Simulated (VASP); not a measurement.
# CaMg3 (I4/mmm) in VASP: single point with PBEsol

Aim: the single point of CaMg3 with PBEsol.

Everything below comes from runs of VASP 6.6.1. Logs are shortened: lines on timing, memory, paths and dates and some standing lists are left out, and cuts for length are marked.

## (1) The cell of the first run

Symmetry: I4/mmm, No. 139, tetragonal system. Conventional cell: a = 5.034 Å, b = 5.034 Å, c = 7.539 Å, α = 90.00°, β = 90.00°, γ = 90.00°. Ca (site symmetry 4/mmm) has 14 Mg at 3.14 to 3.77 Å within 4.1 Å. Mg (site symmetry 4/mmm) has 8 Mg at 3.14 Å and 6 Ca at 3.56 to 3.77 Å within 4.1 Å. Within 4.1 Å of Mg (site symmetry -4m2) lie 4 Ca at 3.14 Å and 10 Mg at 3.14 to 3.77 Å.

## (2) Single point, PBEsol (strained)

INCAR reads:

```
SYSTEM = CaMg3
ALGO = Normal
EDIFF = 1E-7
ENCUT = 520
GGA = PS
ISIF = 2
ISMEAR = 0
LASPH = .True.
LCHARG = .False.
LREAL = .False.
LWAVE = .False.
NBANDS = 16
NELM = 100
PREC = Accurate
SIGMA = 0.1
```

KPOINTS reads:

```
k-points
0
Gamma
  10 10 10
  0 0 0
```

POSCAR reads:

```
CaMg3
1.0
   -2.5171375783      2.5171375783      3.7696333137
    2.5171375783     -2.5171375783      3.7696333137
    2.5171375783      2.5171375783     -3.7696333137
Ca Mg
1 3
Direct
    0.0000000000      0.0000000000      0.0000000000
    0.5000000000      0.5000000000      0.0000000000
    0.2500000000      0.7500000000      0.5000000000
    0.7500000000      0.2500000000      0.5000000000
```

Potentials or basis: VASP PAW PBE potentials, release 64 (Ca_sv, Mg).

Run with:

```sh
$ cat potpaw_PBE.64/Ca_sv/POTCAR potpaw_PBE.64/Mg/POTCAR > POTCAR
$ mpirun -np 1 vasp_std > vasp.out
```

OUTCAR:

```text
SYSTEM = CaMg3
   EDIFF = 1E-7
   ENCUT = 520
   GGA = PS
   ISIF = 2
   ISMEAR = 0
   LASPH = .True.
   LREAL = .False.
   NELM = 100
   PREC = Accurate

 ion  position               nearest neighbor table
   1  0.000  0.000  0.000-   4 3.14   3 3.14   3 3.14   4 3.14   3 3.14   4 3.14   4 3.14   3 3.14

   2  0.500  0.500  0.000-   3 3.14   4 3.14   3 3.14   4 3.14   3 3.14   4 3.14   3 3.14   4 3.14

   3  0.250  0.750  0.500-   1 3.14   2 3.14   1 3.14   2 3.14   1 3.14   2 3.14   1 3.14   2 3.14
                             4 3.56   4 3.56   4 3.56   4 3.56
   4  0.750  0.250  0.500-   2 3.14   1 3.14   1 3.14   2 3.14   1 3.14   2 3.14   2 3.14   1 3.14
                             3 3.56   3 3.56   3 3.56   3 3.56

  LATTYP: Found a body centered tetragonal cell.
 ALAT       =     5.0342751566
 C/A-ratio  =     1.4975873175

  Lattice vectors:

 A1 = (  -2.5171375783,   2.5171375783,   3.7696333137)
 A2 = (   2.5171375783,  -2.5171375783,   3.7696333137)
 A3 = (   2.5171375783,   2.5171375783,  -3.7696333137)

Analysis of symmetry for initial positions (statically):
=====================================================================
 Subroutine PRICEL returns:
 Original cell was already a primitive cell.

 Routine SETGRP: Setting up the symmetry group for a
 body centered tetragonal supercell.

 Subroutine GETGRP returns: Found 16 space group operations
 (whereof 16 operations were pure point group operations)
 out of a pool of 16 trial point group operations.

The static configuration has the point symmetry D_4h.

Analysis of symmetry for dynamics (positions and initial velocities):
=====================================================================
 Subroutine PRICEL returns:
 Original cell was already a primitive cell.

 Routine SETGRP: Setting up the symmetry group for a
 body centered tetragonal supercell.

 Subroutine GETGRP returns: Found 16 space group operations
 (whereof 16 operations were pure point group operations)
 out of a pool of 16 trial point group operations.

The dynamic configuration has the point symmetry D_4h.

 Subroutine INISYM returns: Found 16 space group operations
 (whereof 16 operations are pure point group operations),
 and found     1 'primitive' translations

----------------------------------------------------------------------------------------

                                     Primitive cell

  volume of cell :      95.5373

  direct lattice vectors                    reciprocal lattice vectors
    -2.517137578  2.517137578  3.769633314     0.000000000  0.198638328  0.132638896
     2.517137578 -2.517137578  3.769633314     0.198638328  0.000000000  0.132638896
     2.517137578  2.517137578 -3.769633314     0.198638328  0.198638328  0.000000000

  length of vectors
     5.184794933  5.184794933  5.184794933     0.238851967  0.238851967  0.280917018

  position of ions in fractional coordinates (direct lattice)
     0.000000000  0.000000000  0.000000000
     0.500000000  0.500000000  0.000000000
     0.250000000  0.750000000  0.500000000
     0.750000000  0.250000000  0.500000000

  ion indices of the primitive-cell ions
   primitive index   ion index
                 1           1
                 2           2
                 3           3
                 4           4

----------------------------------------------------------------------------------------

 KPOINTS: k-points

Automatic generation of k-mesh.
 Grid dimensions read from file:
 generate k-points for:   10   10   10

 Generating k-lattice:

  Cartesian coordinates                     Fractional coordinates (reciprocal lattice)
     0.000000000  0.019863833  0.013263890     0.100000000 -0.000000000  0.000000000
     0.019863833  0.000000000  0.013263890    -0.000000000  0.100000000  0.000000000
     0.019863833  0.019863833  0.000000000     0.000000000  0.000000000  0.100000000

  Length of vectors
     0.023885197  0.023885197  0.028091702

  Shift w.r.t. Gamma in fractional coordinates (k-lattice)
     0.000000000  0.000000000  0.000000000

 Subroutine IBZKPT returns following result:
 ===========================================

 Found    102 irreducible k-points:

 Following reciprocal coordinates:
            Coordinates               Weight
  0.000000  0.000000  0.000000      1.000000
  0.100000  0.000000  0.000000      8.000000
  0.200000  0.000000  0.000000      8.000000
  0.300000 -0.000000  0.000000      8.000000
  0.400000  0.000000  0.000000      8.000000
  0.500000  0.000000  0.000000      4.000000
[... 16 lines left out ...]
  0.300000  0.300000  0.000000      8.000000
  0.400000  0.300000  0.000000     16.000000
 [... further k-points ...]
   k-points           NKPTS =    102   k-points in BZ     NKDIM =    102   number of bands    NBANDS=     16
   number of dos      NEDOS =    301   number of ions     NIONS =      4
   total plane-waves  NPLWV =  64000
   dimension x,y,z NGX =    40 NGY =   40 NGZ =   40
   dimension x,y,z NGXF=    80 NGYF=   80 NGZF=   80
   ions per type =               1   3
   NGX,Y,Z   is equivalent  to a cutoff of  12.83, 12.83, 12.83 a.u.
   NGXF,Y,Z  is equivalent  to a cutoff of  25.65, 25.65, 25.65 a.u.
 SYSTEM =  CaMg3
   PREC   = accura    normal or accurate (medium, high low for compatibility)
   ISTART =      0    job   : 0-new  1-cont  2-samecut
   ICHARG =      2    charge: 1-file 2-atom 10-const
   ISPIN  =      1    spin polarized calculation?
   LNONCOLLINEAR =      F non collinear calculations
   LSORBIT =      F    spin-orbit coupling
   LASPH  =      T    aspherical Exc in radial PAW
   ENCUT  =  520.0 eV  38.22 Ry    6.18 a.u.   9.64  9.64  9.64*2*pi/ulx,y,z
   NELM   =    100;   NELMIN=  2; NELMDL= -5     # of ELM steps
   EDIFF  = 0.1E-06   stopping-criterion for ELM
   LREAL  =      F    real-space projection
   EDIFFG = 0.1E-05   stopping-criterion for IOM
   NSW    =      0    number of steps for IOM
   IBRION =     -1    ionic relax: 0-MD 1-quasi-New 2-CG
   NFREE  =      0    steps in history (QN), initial steepest desc. (CG)
   ISIF   =      2    stress and relaxation
   ISYM   =      2    0-nonsym 1-usesym 2-fastsym
   POTIM  = 0.5000    time-step for ionic-motion
   TEBEG  =    0.0;   TEEND  =   0.0 temperature during run
   PSTRESS=    0.0 pullay stress
   NELECT =      16.0000    total number of electrons
   NUPDOWN=      -1.0000    fix difference up-down
   EMIN   =  10.00;   EMAX   =-10.00  energy-range for DOS
   EFERMI =   0.00;   METHOD = LEGACY
   ISMEAR =     0;   SIGMA  =   0.10  broadening in eV -4-tet -1-fermi 0-gaus
   EFERMI_NEDOS =   21; number of points for ismear=-14 and -15
   IALGO  =     38    algorithm
   IMIX   =      4    mixing-type and parameters
     AMIX     =   0.40;   BMIX     =  1.00
     AMIX_MAG =   1.60;   BMIX_MAG =  1.00
  volume/ion in A,a.u.               =      23.88       161.18
  Fermi-wavevector in a.u.,A,eV,Ry     =   0.902382  1.705255 11.079136  0.814294
  Thomas-Fermi vector in A             =   2.025579
   LORBIT       =      0    0 simple, 1 ext, 2 COOP (PROOUT), +10 PAW based schemes
   GGA     = PS    functional components
   LHFCALC =     F    Hartree Fock is set to
   AEXX    =    0.0000 exact exchange contribution
   IVDW    =     0    specifies the selected vdW correction
   LEPSILON=     F    determine dielectric tensor
   LRPA    =     F    only Hartree local field effects (RPA)
 non-spin polarized calculation
 Gauss-broadening in eV      SIGMA  =   0.10
  energy-cutoff  :      520.00
  volume of cell :       95.54
 maximum number of plane-waves:      2598
   NGX = 19   NGY = 19   NGZ = 19

 number of electron      16.0000002 magnetization

 Free energy of the ion-electron system (eV)
  ---------------------------------------------------
  ext. energy  EPLUGINS =         0.00000000
  ---------------------------------------------------
  free energy    TOTEN  =        -7.49619347 eV

  energy without entropy =       -7.48495397  energy(sigma->0) =       -7.49057372

 E-fermi :   2.7973     XC(G=0):  -8.7806

 val. band max:        2.7956283129   @ k =  -0.1000   0.1000   0.0000
 cond. band min:       2.8028751016   @ k =  -0.4000   0.2000   0.1000
 fundamental gap:      0.0072467887
 Fermi energy:         2.7972542655

 k-point     1 :       0.0000    0.0000    0.0000
  band No.  band energies     occupation
      1     -38.0388      2.00000
      2     -19.1961      2.00000
      3     -19.1792      2.00000
      4     -19.1792      2.00000
      5      -3.4294      2.00000
      6       2.9428      0.03961
[... 8 lines left out ...]
     15       7.0791      0.00000
     16       7.6288      0.00000

 k-point     2 :       0.1000    0.0000    0.0000
  band No.  band energies     occupation
      1     -38.0388      2.00000
      2     -19.1966      2.00000
      3     -19.1800      2.00000
      4     -19.1793      2.00000
      5      -3.3380      2.00000
      6       2.4927      1.99998
[... 8 lines left out ...]
     15       6.8854      0.00000
     16       7.7026      0.00000

 k-point     3 :       0.2000    0.0000    0.0000
  band No.  band energies     occupation
      1     -38.0387      2.00000
      2     -19.1978      2.00000
      3     -19.1821      2.00000
      4     -19.1796      2.00000
      5      -3.0663      2.00000
      6       1.5741      2.00000
[... 8 lines left out ...]
     15       6.9091      0.00000
     16       7.3989      0.00000

 k-point     4 :       0.3000   -0.0000    0.0000
  band No.  band energies     occupation
      1     -38.0386      2.00000
      2     -19.1994      2.00000
      3     -19.1845      2.00000
      4     -19.1799      2.00000
      5      -2.6223      2.00000
      6       0.5729      2.00000
[... 8 lines left out ...]
     15       7.5715      0.00000
     16       7.9310      0.00000

 k-point     5 :       0.4000    0.0000    0.0000
  band No.  band energies     occupation
      1     -38.0385      2.00000
      2     -19.2009      2.00000
      3     -19.1862      2.00000
      4     -19.1802      2.00000
      5      -2.0198      2.00000
      6      -0.3870      2.00000
[... 8 lines left out ...]
     15       8.0683      0.00000
     16       8.3640      0.00000

 k-point     6 :       0.5000    0.0000    0.0000
  band No.  band energies     occupation
      1     -38.0385      2.00000
      2     -19.2016      2.00000
      3     -19.1869      2.00000
      4     -19.1803      2.00000
      5      -1.3639      2.00000
      6      -1.1649      2.00000
[... 8 lines left out ...]
     15       8.3333      0.00000
     16       8.6369      0.00000
[... 267 lines left out ...]
 k-point    21 :      -0.3000    0.2000   -0.0000
  band No.  band energies     occupation
      1     -38.0385      2.00000
      2     -19.1982      2.00000
      3     -19.1851      2.00000
      4     -19.1816      2.00000
      5      -2.5962      2.00000
      6       1.3692      2.00000
[... 8 lines left out ...]
     15       7.2711      0.00000
     16       7.6880      0.00000

 k-point    22 :      -0.2000    0.2000    0.0000
  band No.  band energies     occupation
      1     -38.0386      2.00000
      2     -19.1973      2.00000
      3     -19.1831      2.00000
      4     -19.1810      2.00000
      5      -2.9290      2.00000
      6       2.0733      2.00000
[... 8 lines left out ...]
     15       7.0987      0.00000
     16       7.1644      0.00000

 k-point    23 :       0.3000    0.3000    0.0000
  band No.  band energies     occupation
      1     -38.0384      2.00000
      2     -19.2011      2.00000
      3     -19.1857      2.00000
      4     -19.1844      2.00000
      5      -1.4021      2.00000
      6       0.2028      2.00000
[... 8 lines left out ...]
     15       7.8190      0.00000
     16       8.2665      0.00000

 k-point    24 :       0.4000    0.3000    0.0000
  band No.  band energies     occupation
      1     -38.0384      2.00000
      2     -19.2008      2.00000
      3     -19.1875      2.00000
      4     -19.1843      2.00000
      5      -0.7977      2.00000
      6      -0.4519      2.00000
[... 8 lines left out ...]
     15       8.0475      0.00000
     16       8.3808      0.00000

 [... further k-points ...]

------------------------ aborting loop because EDIFF is reached ----------------------------------------

  FORCE on cell =-STRESS in cart. coord.  units (eV):
  Direction    XX          YY          ZZ          XY          YZ          ZX
  --------------------------------------------------------------------------------------
  -------------------------------------------------------------------------------------
  Total        1.5741308      1.5741308      0.9809877      0.0000000      0.0000000      0.0000000
  in kB       26.3984486     26.3984486     16.4513343      0.0000000      0.0000000      0.0000000
  external PRESSURE =      23.0827438 kB  Pullay stress =       0.0000000 kB

 VOLUME and BASIS-vectors are now :
 -----------------------------------------------------------------------------
  energy-cutoff  :      520.00
  volume of cell :       95.54
      direct lattice vectors                 reciprocal lattice vectors
    -2.517137578  2.517137578  3.769633314     0.000000000  0.198638328  0.132638896
     2.517137578 -2.517137578  3.769633314     0.198638328  0.000000000  0.132638896
     2.517137578  2.517137578 -3.769633314     0.198638328  0.198638328  0.000000000

 POSITION                                       TOTAL-FORCE (eV/Angst)
 -----------------------------------------------------------------------------------
      0.00000      0.00000      0.00000         0.000000     -0.000000      0.000000
      0.00000      0.00000      3.76963         0.000000     -0.000000      0.000000
      2.51714      0.00000      1.88482        -0.000000      0.000000     -0.000000
      0.00000      2.51714      1.88482        -0.000000     -0.000000     -0.000000
 -----------------------------------------------------------------------------------
    total drift:                               -0.000000     -0.000000      0.000000

  FREE ENERGIE OF THE ION-ELECTRON SYSTEM (eV)
  ---------------------------------------------------
  free  energy   TOTEN  =        -7.4961934714 eV

  energy  without entropy=       -7.4849539711  energy(sigma->0) =       -7.49057372
```

It took 2.1 min on 1 thread of Intel Xeon Platinum 8488C (Sapphire Rapids), shared host; peak memory 0.34 GiB.

What came out:

```
Free energy            : -7.4962 eV
Pressure               : 2.3 GPa
Band gap on the k mesh : zero (bands 8 and 9 overlap by 1.19 eV)
```

Levels at points of the mesh, in eV from the Fermi level:
```tsv
k point	band 5	band 6	band 7	band 8	band 9	band 10	band 11	band 12
(0.00, 0.00, 0.00)	-6.23	0.15	0.15	0.17	1.70	1.96	2.04	2.09
(0.50, 0.00, 0.00)	-4.16	-3.96	-0.31	-0.04	1.26	1.77	1.86	1.95
(0.50, 0.50, 0.00)	-3.38	-3.29	-1.63	-0.86	-0.77	0.36	2.63	2.95
(0.50, 0.50, 0.50)	-3.64	-3.58	-1.33	-0.57	-0.57	0.59	2.82	2.82
```

Caveat: the cell differs from its parent crystal (strained); the PAW data sets were made with another functional, which shifts forces and pressure a little.
